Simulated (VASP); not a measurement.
# CaZn5 (P6/mmm) in VASP: a series of runs

The runs below take CaZn5 through single point, with r2SCAN.

Program: VASP 6.6.1. These are calculated values, not measurements. Logs are shortened: lines on timing, memory, paths and dates and some standing lists are left out, and cuts for length are marked.

## Step 1: The crystal as given

It takes space group P6/mmm (No. 191, hexagonal). Conventional cell: a = 5.307 Å, b = 5.307 Å, c = 4.194 Å, α = 90.00°, β = 90.00°, γ = 120.00°. Ca (site symmetry 6/mmm) has 18 Zn at 3.06 to 3.38 Å as nearest neighbours. Around Zn (site symmetry mmm) lie 8 Zn at 2.60 to 2.65 Å. Zn (site symmetry -6m2) has 6 Zn at 2.60 Å as nearest neighbours.

The cell comes from a database or a generator and needn't be the stable form of this composition.

## Step 2: Single point, r2SCAN

Contents of POSCAR:

```
CaZn5
1.0
    5.3070170000      0.0000000000      0.0000000000
   -2.6535080000      4.5960110000      0.0000000000
    0.0000000000      0.0000000000      4.1944530000
Ca Zn
1 5
Direct
    0.0000000000      0.0000000000      0.0000000000
    0.5000000000      0.0000000000      0.5000000000
    0.5000000000      0.5000000000      0.5000000000
    0.0000000000      0.5000000000      0.5000000000
    0.3333333333      0.6666666667      0.0000000000
    0.6666666667      0.3333333333      0.0000000000
```

Contents of INCAR.step1:

```
PREC = Accurate
ENCUT = 520
ISMEAR = -1
SIGMA = 0.1
LREAL = F
LASPH = T
NELM = 60
NBANDS = 44
GGA = PE
ALGO = Normal
EDIFF = 1E-4
LWAVE = T
LCHARG = F
```

Contents of INCAR.step2:

```
PREC = Accurate
ENCUT = 520
EDIFF = 1E-6
ISMEAR = -1
SIGMA = 0.1
LREAL = F
LASPH = T
NELM = 60
ALGO = Normal
ISIF = 2
LWAVE = F
LCHARG = F
METAGGA = R2SCAN
LMIXTAU = T
NBANDS = 44
ISTART = 1
```

Contents of KPOINTS:

```
regular mesh
0
Gamma
  5 5 5
```

Potentials or basis: VASP PAW PBE potentials, release 64 (Ca_sv, Zn).

Run with:

```sh
> cat potpaw_PBE.64/Ca_sv/POTCAR potpaw_PBE.64/Zn/POTCAR > POTCAR
> cp INCAR.step1 INCAR
> mpirun -np 1 vasp_std > vasp.out
> cp INCAR.step2 INCAR
> mpirun -np 1 vasp_std > vasp.out
```

OUTCAR:

```text
PREC = Accurate
   ENCUT = 520
   EDIFF = 1E-6
   ISMEAR = -1
   LREAL = F
   LASPH = T
   NELM = 60
   ISIF = 2
   METAGGA = R2SCAN
   ISTART = 1

 ion  position               nearest neighbor table
   1  0.000  0.000  0.000-   5 3.06   6 3.06   6 3.06   5 3.06   6 3.06   5 3.06
   2  0.500  0.000  0.500-   5 2.60   6 2.60   5 2.60   6 2.60   3 2.65   3 2.65   4 2.65   4 2.65

   3  0.500  0.500  0.500-   5 2.60   6 2.60   5 2.60   6 2.60   2 2.65   2 2.65   4 2.65   4 2.65

   4  0.000  0.500  0.500-   5 2.60   6 2.60   5 2.60   6 2.60   2 2.65   2 2.65   3 2.65   3 2.65

   5  0.333  0.667  0.000-   2 2.60   2 2.60   3 2.60   3 2.60   4 2.60   4 2.60   1 3.06   1 3.06
                             1 3.06
   6  0.667  0.333  0.000-   2 2.60   2 2.60   3 2.60   3 2.60   4 2.60   4 2.60   1 3.06   1 3.06
                             1 3.06

  LATTYP: Found a hexagonal cell.
 ALAT       =     5.3070170000
 C/A-ratio  =     0.7903598198

  Lattice vectors:

 A1 = (   5.3070170000,   0.0000000000,   0.0000000000)
 A2 = (  -2.6535080000,   4.5960110000,   0.0000000000)
 A3 = (   0.0000000000,   0.0000000000,   4.1944530000)

Analysis of symmetry for initial positions (statically):
=====================================================================
 Subroutine PRICEL returns:
 Original cell was already a primitive cell.

 Routine SETGRP: Setting up the symmetry group for a
 hexagonal supercell.

 Subroutine GETGRP returns: Found 24 space group operations
 (whereof 24 operations were pure point group operations)
 out of a pool of 24 trial point group operations.

The static configuration has the point symmetry D_6h.

Analysis of symmetry for dynamics (positions and initial velocities):
=====================================================================
 Subroutine PRICEL returns:
 Original cell was already a primitive cell.

 Routine SETGRP: Setting up the symmetry group for a
 hexagonal supercell.

 Subroutine GETGRP returns: Found 24 space group operations
 (whereof 24 operations were pure point group operations)
 out of a pool of 24 trial point group operations.

The dynamic configuration has the point symmetry D_6h.

 Subroutine INISYM returns: Found 24 space group operations
 (whereof 24 operations are pure point group operations),
 and found     1 'primitive' translations

[... 93 lines left out ...]
   LREAL  =      F    real-space projection
   EDIFFG = 0.1E-04   stopping-criterion for IOM
   NSW    =      0    number of steps for IOM
   IBRION =     -1    ionic relax: 0-MD 1-quasi-New 2-CG
   NFREE  =      0    steps in history (QN), initial steepest desc. (CG)
   ISIF   =      2    stress and relaxation
   ISYM   =      2    0-nonsym 1-usesym 2-fastsym
   POTIM  = 0.5000    time-step for ionic-motion
   TEBEG  =    0.0;   TEEND  =   0.0 temperature during run
   PSTRESS=    0.0 pullay stress
   NELECT =      70.0000    total number of electrons
   NUPDOWN=      -1.0000    fix difference up-down
   EMIN   =  10.00;   EMAX   =-10.00  energy-range for DOS
   EFERMI =   0.00;   METHOD = LEGACY
   ISMEAR =    -1;   SIGMA  =   0.10  broadening in eV -4-tet -1-fermi 0-gaus
   EFERMI_NEDOS =   21; number of points for ismear=-14 and -15
   IALGO  =     38    algorithm
   IMIX   =      4    mixing-type and parameters
     AMIX     =   0.40;   BMIX     =  1.00
     AMIX_MAG =   1.60;   BMIX_MAG =  1.00
  volume/ion in A,a.u.               =      17.05       115.07
  Fermi-wavevector in a.u.,A,eV,Ry     =   1.442576  2.726072 28.314052  2.081024
  Thomas-Fermi vector in A             =   2.561080
   LORBIT       =      0    0 simple, 1 ext, 2 COOP (PROOUT), +10 PAW based schemes
   METAGGA = R2SCAN    functional components
   LHFCALC =     F    Hartree Fock is set to
   AEXX    =    0.0000 exact exchange contribution
   IVDW    =     0    specifies the selected vdW correction
   LEPSILON=     F    determine dielectric tensor
   LRPA    =     F    only Hartree local field effects (RPA)
 non-spin polarized calculation
  energy-cutoff  :      520.00
  volume of cell :      102.31
 maximum number of plane-waves:      2775
 NGX is ok and might be reduce to    40
   NGX = 19   NGY = 19   NGZ = 15

 number of electron      69.9999986 magnetization

 Free energy of the ion-electron system (eV)
  ---------------------------------------------------
  ext. energy  EPLUGINS =         0.00000000
  ---------------------------------------------------
  free energy    TOTEN  =       -53.08001207 eV

  energy without entropy =      -53.00115750  energy(sigma->0) =      -53.04058478

 E-fermi :   2.9426     XC(G=0): -11.8753

 val. band max:        2.9272063532   @ k =   0.2000  -0.0000   0.2000
 cond. band min:       3.0085707546   @ k =   0.2000  -0.0000   0.0000
 fundamental gap:      0.0813644014
 Fermi energy:         2.9425588848

 k-point     1 :       0.0000    0.0000    0.0000
  band No.  band energies     occupation
      1     -39.6970      2.00000
      2     -19.8768      2.00000
      3     -19.8767      2.00000
      4     -19.8266      2.00000
      5      -7.1834      2.00000
      6      -5.5586      2.00000
[... 694 lines left out ...]
     43       9.0514      0.00000
     44       9.2193      0.00000

------------------------ aborting loop because EDIFF is reached ----------------------------------------

  FORCE on cell =-STRESS in cart. coord.  units (eV):
  Direction    XX          YY          ZZ          XY          YZ          ZX
  --------------------------------------------------------------------------------------
  -------------------------------------------------------------------------------------
  Total        0.3513665      0.3513664      0.2297460      0.0000000     -0.0000000      0.0000000
  in kB        5.5025512      5.5025499      3.5979211      0.0000006     -0.0000000      0.0000000
  external PRESSURE =       4.8676741 kB  Pullay stress =       0.0000000 kB

 VOLUME and BASIS-vectors are now :
 -----------------------------------------------------------------------------
  energy-cutoff  :      520.00
  volume of cell :      102.31
      direct lattice vectors                 reciprocal lattice vectors
     5.307017000  0.000000000  0.000000000     0.188429771  0.108789972  0.000000000
    -2.653508000  4.596011000  0.000000000     0.000000000  0.217579984  0.000000000
     0.000000000  0.000000000  4.194453000     0.000000000  0.000000000  0.238410110

 POSITION                                       TOTAL-FORCE (eV/Angst)
 -----------------------------------------------------------------------------------
      0.00000      0.00000      0.00000        -0.000000      0.000000      0.000000
      2.65351      0.00000      2.09723        -0.000000      0.000000      0.000000
      1.32675      2.29801      2.09723        -0.000000      0.000000      0.000000
     -1.32675      2.29801      2.09723        -0.000000      0.000000      0.000000
      0.00000      3.06401      0.00000         0.000000      0.000000      0.000000
      2.65351      1.53200      0.00000        -0.000000      0.000000      0.000000
 -----------------------------------------------------------------------------------
    total drift:                               -0.000000     -0.000000     -0.000000

  FREE ENERGIE OF THE ION-ELECTRON SYSTEM (eV)
  ---------------------------------------------------
  free  energy   TOTEN  =       -53.0800120714 eV

  energy  without entropy=      -53.0011574967  energy(sigma->0) =      -53.04058478
```

OUTCAR.step1:

```text
PREC = Accurate
   ENCUT = 520
   ISMEAR = -1
   LREAL = F
   LASPH = T
[... 935 lines left out ...]
      1.32675      2.29801      2.09723         0.000000      0.000000      0.000000
     -1.32675      2.29801      2.09723         0.000000      0.000000      0.000000
      0.00000      3.06401      0.00000         0.000000      0.000000      0.000000
      2.65351      1.53200      0.00000        -0.000000      0.000000      0.000000
 -----------------------------------------------------------------------------------
    total drift:                               -0.000000     -0.000000     -0.000000

  FREE ENERGIE OF THE ION-ELECTRON SYSTEM (eV)
  ---------------------------------------------------
  free  energy   TOTEN  =        -8.7895507164 eV

  energy  without entropy=       -8.7045631344  energy(sigma->0) =       -8.74705693
```

Wall time 1.8 min (1 thread of Intel Xeon 6975P-C (Granite Rapids), shared host); peak memory 0.25 GiB.

Results:

```
Free energy            : -53.0800 eV
Pressure               : 0.5 GPa
Band gap on the k mesh : none (metal or under the smearing width)
```

Levels at points of the mesh, in eV from the Fermi level:
```csv
k point,band 33,band 34,band 35,band 36,band 37,band 38
"(0.00, 0.00, 0.00)",-2.26,-1.29,-0.43,-0.43,0.30,3.63
```

Caveat: the PAW data sets were made with another functional, which shifts forces and pressure a little.

## Step 3: Single point, r2SCAN

POSCAR is that of step 2.

Contents of INCAR.step1:

```
SYSTEM = CaZn5
  PREC = Accurate
  ENCUT = 520
  ISMEAR = -1
  SIGMA = 0.1
  LREAL = .FALSE.
  LASPH = .TRUE.
  NELM = 100
  NBANDS = 44
  GGA = PE
  ALGO = Normal
  EDIFF = 1E-4
  LWAVE = .TRUE.
  LCHARG = .FALSE.
```

Contents of INCAR.step2:

```
SYSTEM = CaZn5
  PREC = Accurate
  ENCUT = 520
  EDIFF = 1E-7
  ISMEAR = -1
  SIGMA = 0.1
  LREAL = .FALSE.
  LASPH = .TRUE.
  NELM = 100
  ALGO = Normal
  ISIF = 2
  LWAVE = .FALSE.
  LCHARG = .TRUE.
  METAGGA = R2SCAN
  LMIXTAU = .TRUE.
  LELF = .TRUE.
  LVHAR = .TRUE.
  NBANDS = 44
  ISTART = 1
```

Contents of KPOINTS:

```
Automatic mesh
0
G
  5 5 5
  0 0 0
```

Potentials or basis: VASP PAW PBE potentials, release 64 (Ca_sv, Zn).

Run with:

```sh
> cat potpaw_PBE.64/Ca_sv/POTCAR potpaw_PBE.64/Zn/POTCAR > POTCAR
> cp INCAR.step1 INCAR
> mpirun -np 1 vasp_std > vasp.out
> cp INCAR.step2 INCAR
> mpirun -np 1 vasp_std > vasp.out
```

OUTCAR:

```text
SYSTEM = CaZn5
   PREC = Accurate
   ENCUT = 520
   EDIFF = 1E-7
   ISMEAR = -1
   LREAL = .FALSE.
   LASPH = .TRUE.
   NELM = 100
   ISIF = 2
   METAGGA = R2SCAN
   ISTART = 1

 ion  position               nearest neighbor table
   1  0.000  0.000  0.000-   5 3.06   6 3.06   6 3.06   5 3.06   6 3.06   5 3.06
   2  0.500  0.000  0.500-   5 2.60   6 2.60   5 2.60   6 2.60   3 2.65   3 2.65   4 2.65   4 2.65

   3  0.500  0.500  0.500-   5 2.60   6 2.60   5 2.60   6 2.60   2 2.65   2 2.65   4 2.65   4 2.65

   4  0.000  0.500  0.500-   5 2.60   6 2.60   5 2.60   6 2.60   2 2.65   2 2.65   3 2.65   3 2.65

   5  0.333  0.667  0.000-   2 2.60   2 2.60   3 2.60   3 2.60   4 2.60   4 2.60   1 3.06   1 3.06
                             1 3.06
   6  0.667  0.333  0.000-   2 2.60   2 2.60   3 2.60   3 2.60   4 2.60   4 2.60   1 3.06   1 3.06
                             1 3.06

  LATTYP: Found a hexagonal cell.
 ALAT       =     5.3070170000
 C/A-ratio  =     0.7903598198

  Lattice vectors:

 A1 = (   5.3070170000,   0.0000000000,   0.0000000000)
 A2 = (  -2.6535080000,   4.5960110000,   0.0000000000)
 A3 = (   0.0000000000,   0.0000000000,   4.1944530000)

Analysis of symmetry for initial positions (statically):
=====================================================================
 Subroutine PRICEL returns:
 Original cell was already a primitive cell.

 Routine SETGRP: Setting up the symmetry group for a
 hexagonal supercell.

 Subroutine GETGRP returns: Found 24 space group operations
 (whereof 24 operations were pure point group operations)
 out of a pool of 24 trial point group operations.

The static configuration has the point symmetry D_6h.

Analysis of symmetry for dynamics (positions and initial velocities):
[... 128 lines left out ...]
     AMIX     =   0.40;   BMIX     =  1.00
     AMIX_MAG =   1.60;   BMIX_MAG =  1.00
  volume/ion in A,a.u.               =      17.05       115.07
  Fermi-wavevector in a.u.,A,eV,Ry     =   1.442576  2.726072 28.314052  2.081024
  Thomas-Fermi vector in A             =   2.561080
   LORBIT       =      0    0 simple, 1 ext, 2 COOP (PROOUT), +10 PAW based schemes
   METAGGA = R2SCAN    functional components
   LHFCALC =     F    Hartree Fock is set to
   AEXX    =    0.0000 exact exchange contribution
   IVDW    =     0    specifies the selected vdW correction
   LEPSILON=     F    determine dielectric tensor
   LRPA    =     F    only Hartree local field effects (RPA)
 non-spin polarized calculation
  energy-cutoff  :      520.00
  volume of cell :      102.31
 maximum number of plane-waves:      2775
 NGX is ok and might be reduce to    40
   NGX = 19   NGY = 19   NGZ = 15

 number of electron      69.9999986 magnetization

 Free energy of the ion-electron system (eV)
  ---------------------------------------------------
  ext. energy  EPLUGINS =         0.00000000
  ---------------------------------------------------
  free energy    TOTEN  =       -53.08001235 eV

  energy without entropy =      -53.00115810  energy(sigma->0) =      -53.04058523

 E-fermi :   2.9426     XC(G=0): -11.8753

 val. band max:        2.9272043169   @ k =   0.2000  -0.0000   0.2000
 cond. band min:       3.0085698645   @ k =   0.2000  -0.0000   0.0000
 fundamental gap:      0.0813655477
 Fermi energy:         2.9425530978

 k-point     1 :       0.0000    0.0000    0.0000
  band No.  band energies     occupation
      1     -39.6970      2.00000
      2     -19.8768      2.00000
      3     -19.8768      2.00000
      4     -19.8267      2.00000
      5      -7.1834      2.00000
      6      -5.5586      2.00000
[... 694 lines left out ...]
     43       9.0513      0.00000
     44       9.2192      0.00000

------------------------ aborting loop because EDIFF is reached ----------------------------------------

  FORCE on cell =-STRESS in cart. coord.  units (eV):
  Direction    XX          YY          ZZ          XY          YZ          ZX
  --------------------------------------------------------------------------------------
  -------------------------------------------------------------------------------------
  Total        0.3493631      0.3493631      0.2279148      0.0000000     -0.0000000      0.0000000
  in kB        5.4711775      5.4711762      3.5692437      0.0000006     -0.0000000      0.0000000
  external PRESSURE =       4.8371991 kB  Pullay stress =       0.0000000 kB

 VOLUME and BASIS-vectors are now :
 -----------------------------------------------------------------------------
  energy-cutoff  :      520.00
  volume of cell :      102.31
      direct lattice vectors                 reciprocal lattice vectors
     5.307017000  0.000000000  0.000000000     0.188429771  0.108789972  0.000000000
    -2.653508000  4.596011000  0.000000000     0.000000000  0.217579984  0.000000000
     0.000000000  0.000000000  4.194453000     0.000000000  0.000000000  0.238410110

 POSITION                                       TOTAL-FORCE (eV/Angst)
 -----------------------------------------------------------------------------------
      0.00000      0.00000      0.00000        -0.000000      0.000000      0.000000
      2.65351      0.00000      2.09723        -0.000000      0.000000      0.000000
      1.32675      2.29801      2.09723        -0.000000      0.000000      0.000000
     -1.32675      2.29801      2.09723        -0.000000      0.000000      0.000000
      0.00000      3.06401      0.00000        -0.000000     -0.000000      0.000000
      2.65351      1.53200      0.00000         0.000000      0.000000      0.000000
 -----------------------------------------------------------------------------------
    total drift:                               -0.000000     -0.000000     -0.000000

  FREE ENERGIE OF THE ION-ELECTRON SYSTEM (eV)
  ---------------------------------------------------
  free  energy   TOTEN  =       -53.0800123525 eV

  energy  without entropy=      -53.0011580987  energy(sigma->0) =      -53.04058523
```

Wall time 2.5 min (1 thread of Intel Xeon 6975P-C (Granite Rapids), shared host); peak memory 0.25 GiB.

Results:

| Quantity | Value |
| --- | --- |
| Free energy | -53.0800 eV |
| Pressure | 0.5 GPa |
| Band gap on the k mesh | none (metal or under the smearing width) |

Stress tensor (GPa, compression positive):
```
0.55 0.00 0.00
0.00 0.55 0.00
0.00 0.00 0.36
```

Caveat: the PAW data sets were made with another functional, which shifts forces and pressure a little.
